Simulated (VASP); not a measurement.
**A slab model of a single sheet of Bi2Se3**

Wanted: how a single sheet of Bi2Se3 relaxes, and what it costs to take an electron out.

Program: VASP 6.6.1. Level of theory: PBE with D3(BJ); plane waves and PAW (Se, Bi). Results are calculated unless marked as measured.

## Step 1: Set-up

The cell holds 5 atoms: 3 Se and 2 Bi. Cell: a = 4.143 Å, b = 4.143 Å, c = 21.966 Å, α = 90.0°, β = 90.0°, γ = 120.0°. It derives from Bi2Se3 (Paraguanajuatite). 1 sheet cut from a layered arrangement of the crystal. Vacuum lies along c.

## Step 2: Relaxing the slab

All atoms relax at the fixed cell.

Input file INCAR:

```
SYSTEM = Bi2Se3
PREC = Normal
ENCUT = 300
EDIFF = 1E-05
NELM = 120
ISMEAR = 0
SIGMA = 0.05
LREAL = .FALSE.
ALGO = Fast
GGA = PE
IVDW = 12
NBANDS = 20
LORBIT = 11
LWAVE = .FALSE.
LCHARG = .FALSE.
KPAR = 2
IBRION = 2
NSW = 40
ISIF = 2
EDIFFG = -0.03
POTIM = 0.4
MAXMIX = 40
IDIPOL = 3
LDIPOL = .TRUE.
DIPOL = 0.5 0.5 0.5
```

Input file POSCAR:

```
Bi2Se3
1.0
    4.1430000000      0.0000000000      0.0000000000
   -2.0715000000      3.5879432480      0.0000000000
    0.0000000000      0.0000000000     21.9661842666
Se Bi
3 2
Direct
    0.3333333330      0.6666666670      0.6585660980
    0.6666666670      0.3333333330      0.5000000000
    0.0000000000      0.0000000000      0.3414339020
    0.0000000000      0.0000000000      0.5879522560
    0.3333333330      0.6666666670      0.4120477440
```

Input file KPOINTS:

```
Automatic mesh
0
Gamma
9 9 1
0 0 0
```

The projector-augmented-wave data sets are Se and Bi (PBE family, release 64).

Command:

```
$ mpirun -np 2 vasp_std
```

The program printed:

```text
[banner, memory and clock lines left out]
running    2 mpi-ranks, on    1 nodes
 distrk:  each k-point on    1 cores,    2 groups
 distr:  one band on    1 cores,    1 groups

 POSCAR found type information on POSCAR SeBi
 POSCAR found :  2 types and       5 ions
 LDA part: xc-table for (Slater+PW92), standard interpolation
 POSCAR, INCAR and KPOINTS ok, starting setup
 FFT: planning ... GRIDC
 FFT: planning ... GRID_SOFT
 FFT: planning ... GRID
 WAVECAR not read
 entering main loop
       N       E                     dE             d eps       ncg     rms          rms(c)
DAV:   1     0.160811604262E+03    0.16081E+03   -0.69266E+03   480   0.662E+02
DAV:   2    -0.978212394656E+00   -0.16179E+03   -0.15809E+03   752   0.153E+02
DAV:   3    -0.203343646355E+02   -0.19356E+02   -0.19118E+02   564   0.615E+01
DAV:   4    -0.210465509692E+02   -0.71219E+00   -0.71038E+00   744   0.132E+01
DAV:   5    -0.210525185125E+02   -0.59675E-02   -0.59654E-02   628   0.122E+00    0.662E+00
RMM:   6    -0.202024135574E+02    0.85010E+00   -0.14040E+00   480   0.423E+00    0.385E+00
RMM:   7    -0.201970258272E+02    0.53877E-02   -0.34148E-01   480   0.234E+00    0.185E+00
RMM:   8    -0.201970531654E+02   -0.27338E-04   -0.34808E-02   483   0.958E-01    0.281E-01
RMM:   9    -0.201973876880E+02   -0.33452E-03   -0.91737E-03   532   0.470E-01    0.187E-01
RMM:  10    -0.201975565165E+02   -0.16883E-03   -0.16575E-03   570   0.194E-01    0.259E-01
RMM:  11    -0.201975052621E+02    0.51254E-04   -0.47937E-04   480   0.113E-01    0.100E-01
RMM:  12    -0.201975215836E+02   -0.16321E-04   -0.92640E-05   468   0.494E-02    0.809E-02
RMM:  13    -0.201975235510E+02   -0.19674E-05   -0.14551E-05   316   0.214E-02
   1 F= -.21787208E+02 E0= -.21787208E+02  d E =-.217872E+02
 curvature:   0.00 expect dE= 0.000E+00 dE for cont linesearch  0.000E+00
 trial: gam= 0.00000 g(F)=  0.378E-02 g(S)=  0.000E+00 ort = 0.000E+00 (trialstep = 0.100E+01)
 search vector abs. value=  0.378E-02
 bond charge predicted
       N       E                     dE             d eps       ncg     rms          rms(c)
DAV:   1    -0.201999791320E+02   -0.24575E-02   -0.75381E-02   556   0.137E+00    0.113E-01
RMM:   2    -0.202001441778E+02   -0.16505E-03   -0.41582E-03   480   0.339E-01    0.489E-02
RMM:   3    -0.202001675444E+02   -0.23367E-04   -0.40344E-04   483   0.122E-01    0.499E-02
RMM:   4    -0.202001784496E+02   -0.10905E-04   -0.14395E-04   483   0.608E-02    0.557E-02
RMM:   5    -0.202001890260E+02   -0.10576E-04   -0.50212E-05   420   0.336E-02    0.697E-02
RMM:   6    -0.202001938983E+02   -0.48724E-05   -0.77532E-06   308   0.158E-02
   2 F= -.21789859E+02 E0= -.21789859E+02  d E =-.265047E-02
 trial-energy change:   -0.002650  1 .order   -0.002632   -0.003782   -0.001483
 step:   1.6450(harm=  1.6450)  dis= 0.01031  next Energy=   -21.790319 (dE=-0.311E-02)
 bond charge predicted
       N       E                     dE             d eps       ncg     rms          rms(c)
DAV:   1    -0.202006124253E+02   -0.42340E-03   -0.31541E-02   508   0.884E-01    0.953E-02
RMM:   2    -0.202007132033E+02   -0.10078E-03   -0.17231E-03   480   0.213E-01    0.937E-02
RMM:   3    -0.202007618767E+02   -0.48673E-04   -0.15811E-04   482   0.751E-02    0.953E-02
RMM:   4    -0.202007989877E+02   -0.37111E-04   -0.35378E-05   375   0.331E-02    0.967E-02
RMM:   5    -0.202009559271E+02   -0.15694E-03   -0.55818E-05   432   0.339E-02    0.106E-01
RMM:   6    -0.202009594867E+02   -0.35596E-05   -0.10408E-05   306   0.178E-02
   3 F= -.21790608E+02 E0= -.21790608E+02  d E =-.340021E-02
 curvature:  -0.82 expect dE=-0.277E-04 dE for cont linesearch -0.292E-07
 trial: gam= 0.00586 g(F)=  0.337E-04 g(S)=  0.000E+00 ort = 0.116E-04 (trialstep = 0.113E+01)
 search vector abs. value=  0.340E-04
 reached required accuracy - stopping structural energy minimisation
```

The job ended after 15 s (2 MPI ranks of AMD EPYC 7R43, shared host; peak memory 0.34 GiB).

The logs omit lines about the potential files and the build; timing stands in the text.

From OUTCAR (step 2):

```text
ion  position               nearest neighbor table
   1  0.333  0.667  0.659-   4 2.85   4 2.85   4 2.85
   2  0.667  0.333  0.500-   5 3.07   4 3.07   5 3.07   4 3.07   4 3.07   5 3.07
   3  0.000  0.000  0.341-   5 2.85   5 2.85   5 2.85
   4  0.000  0.000  0.588-   1 2.85   1 2.85   1 2.85   2 3.07   2 3.07   2 3.07
   5  0.333  0.667  0.412-   3 2.85   3 2.85   3 2.85   2 3.07   2 3.07   2 3.07

  LATTYP: Found a hexagonal cell.
 ALAT       =     4.1430000000
 C/A-ratio  =     5.3019995816

 Subroutine GETGRP returns: Found 12 space group operations
 (whereof  6 operations were pure point group operations)

The static configuration has the point symmetry C_3v.
 The point group associated with its full space group is D_3d.

 Found     12 irreducible k-points:

   k-points           NKPTS =     12   k-points in BZ     NKDIM =     12   number of bands    NBANDS=     20

   dimension x,y,z NGX =    18 NGY =   18 NGZ =   96
   dimension x,y,z NGXF=    36 NGYF=   36 NGZF=  192

   ENCUT  =  300.0 eV  22.05 Ry    4.70 a.u.   5.85  5.85 31.02*2*pi/ulx,y,z

   NELECT =      28.0000    total number of electrons

 k-points in reciprocal lattice and weights: Automatic mesh
   0.00000000  0.00000000  0.00000000       0.012
   0.11111111  0.00000000  0.00000000       0.074
   0.22222222 -0.00000000  0.00000000       0.074
   0.33333333 -0.00000000  0.00000000       0.074
   0.44444444 -0.00000000  0.00000000       0.074
   0.11111111  0.11111111  0.00000000       0.074
   0.22222222  0.11111111  0.00000000       0.148
   0.33333333  0.11111111  0.00000000       0.148
   0.44444444  0.11111111  0.00000000       0.074
   0.22222222  0.22222222  0.00000000       0.074
   0.33333333  0.22222222  0.00000000       0.148
   0.33333333  0.33333333  0.00000000       0.025

 Edisp (eV)   -1.58966

 dipolmoment           0.000000      0.000000      0.000000 electrons x Angstroem

 average (electrostatic) potential at core
       1 -59.1524       2 -59.1281       3 -59.1524       4 -68.6827       5 -68.6827

 E-fermi :  -1.4655

 k-point     1 :       0.0000    0.0000    0.0000
  band No.  band energies     occupation
    ...
     10      -2.7469      2.00000
     11      -2.4415      2.00000
     12      -2.3908      2.00000
     13      -2.3907      2.00000
     14      -2.1151      2.00000
     15      -0.8455      0.00000
     16       0.4250      0.00000
     17       0.4250      0.00000
     18       0.9331      0.00000
     19       1.4472      0.00000
    ...

 k-point     2 :       0.1111    0.0000    0.0000
  band No.  band energies     occupation
    ...
     10      -2.9449      2.00000
     11      -2.8918      2.00000
     12      -2.3385      2.00000
     13      -1.9976      2.00000
     14      -1.8058      2.00000
     15      -0.2915      0.00000
     16       0.3344      0.00000
     17       0.6164      0.00000
     18       1.0728      0.00000
     19       1.6258      0.00000
    ...

 k-point     3 :       0.2222   -0.0000    0.0000
  band No.  band energies     occupation
    ...
     10      -3.2451      2.00000
     11      -2.9375      2.00000
     12      -2.4791      2.00000
     13      -2.3601      2.00000
     14      -1.7285      2.00000
     15      -0.0301      0.00000
     16       0.9247      0.00000
     17       0.9390      0.00000
     18       1.5270      0.00000
     19       2.0463      0.00000
    ...

 Edisp (eV)   -1.58965

  Total      -0.30144    -0.30144     0.23641     0.00000    -0.00000     0.00000
  in kB      -1.47909    -1.47909     1.15999     0.00000    -0.00000     0.00000
  external pressure =       -0.60 kB  Pullay stress =        0.00 kB

  energy-cutoff  :      300.00
  volume of cell :      326.52
      direct lattice vectors                 reciprocal lattice vectors
     4.143000000  0.000000000  0.000000000     0.241370987  0.139355604  0.000000000
    -2.071500000  3.587943248  0.000000000     0.000000000  0.278711209  0.000000000
     0.000000000  0.000000000 21.966184267     0.000000000  0.000000000  0.045524520

 POSITION                                       TOTAL-FORCE (eV/Angst)
 -----------------------------------------------------------------------------------
     -0.00000      2.39196     14.47574        -0.000000      0.000000      0.015788
      2.07150      1.19598     10.98309         0.000000      0.000000      0.000000
     -0.00000      0.00000      7.49045         0.000000      0.000000     -0.015788
      0.00000      0.00000     12.90476         0.000000      0.000000      0.013704
     -0.00000      2.39196      9.06142         0.000000     -0.000000     -0.013704
 -----------------------------------------------------------------------------------
    total drift:                                0.000000     -0.000000      0.000000

  FREE ENERGIE OF THE ION-ELECTRON SYSTEM (eV)
  ---------------------------------------------------
  free  energy   TOTEN  =       -21.7906083313 eV

  energy  without entropy=      -21.7906083313  energy(sigma->0) =      -21.79060833

 reached required accuracy - stopping structural energy minimisation

 vacuum level on the upper side and lower side of the slab         4.184         4.184

 total charge
# of ion       s       p       d       tot
------------------------------------------
    1        1.483   2.277   0.018   3.779
    2        1.470   2.330   0.021   3.820
    3        1.483   2.277   0.018   3.779
    4        1.827   1.518   0.155   3.500
    5        1.827   1.518   0.155   3.500
--------------------------------------------------
tot          8.091   9.919   0.367  18.378

[... 3 further parts left out ...]
```

The gap is read on the k-mesh alone, so it is an upper bound where the band edges lie off the mesh. The data set Bi keeps the semicore shell frozen, which is cheaper and a little less accurate. The run keeps the 12 symmetry operations of its start, so it cannot find a distortion of lower symmetry.

Relaxation path:

```tsv
step	energy less that of the first step (eV)	largest force (eV/Å)
1	0.0000	0.1624
2	-0.0027	0.0676
3	-0.0034	0.0158
```

The atoms that moved most (Å):

```tsv
atom	dx	dy	dz	length
Bi5	0.000	0.000	0.010	0.010
Bi4	0.000	0.000	-0.010	0.010
Se1	0.000	0.000	0.010	0.010
Se3	0.000	0.000	-0.010	0.010
```

Final coordinates:

```cif
data_structure
_symmetry_space_group_name_H-M 'P 1'
_symmetry_Int_Tables_number 1
_cell_length_a 4.1430
_cell_length_b 4.1430
_cell_length_c 21.9662
_cell_angle_alpha 90.000
_cell_angle_beta 90.000
_cell_angle_gamma 120.000
_cell_volume 326.52
loop_
_atom_site_label
_atom_site_type_symbol
_atom_site_fract_x
_atom_site_fract_y
_atom_site_fract_z
_atom_site_occupancy
Se1 Se 0.33333 0.66667 0.65900 1
Se2 Se 0.66667 0.33333 0.50000 1
Se3 Se 0.00000 0.00000 0.34100 1
Bi4 Bi 0.00000 0.00000 0.58748 1
Bi5 Bi 0.33333 0.66667 0.41252 1
```

Numbers from this step:

* electronic cycles: 25
* electrons: 28
* free energy (TOTEN): -21.79 eV
* Fermi energy: -1.466 eV
* labelled metallic, from the levels on this mesh: no
* dipole moment: 0, 0, 0 e·Å
* gap on the k-mesh: 0.8830 eV
* least direct gap on the k-mesh: 1.270 eV

The run ended after 3 ionic steps, 0.003 eV below its first step, once the forces on the free atoms met EDIFFG = -0.03.

Only the dipole across the slab is computed (IDIPOL = 3); zeros along the plane are no results.

(Continued in part 2 of 3.)

[Lines on the potential files, build, host, timing and source positions are cut from VASP's logs without a mark.]

[Logs are printed without paths, hosts, clocks, repeated set-up lines and the standing remarks that a program may print on its own settings, such as how far it seeks lower states.]

[Hosts, paths, dates, database ids (printed as entryN), source tags and the programs' standing remarks are cut or masked in the printed files.]

[In band tables of VASP the shares of atoms and orbitals are scaled to a sum of 1 inside the atoms' spheres.]

[Runs that stopped without an error message from VASP are left out.]
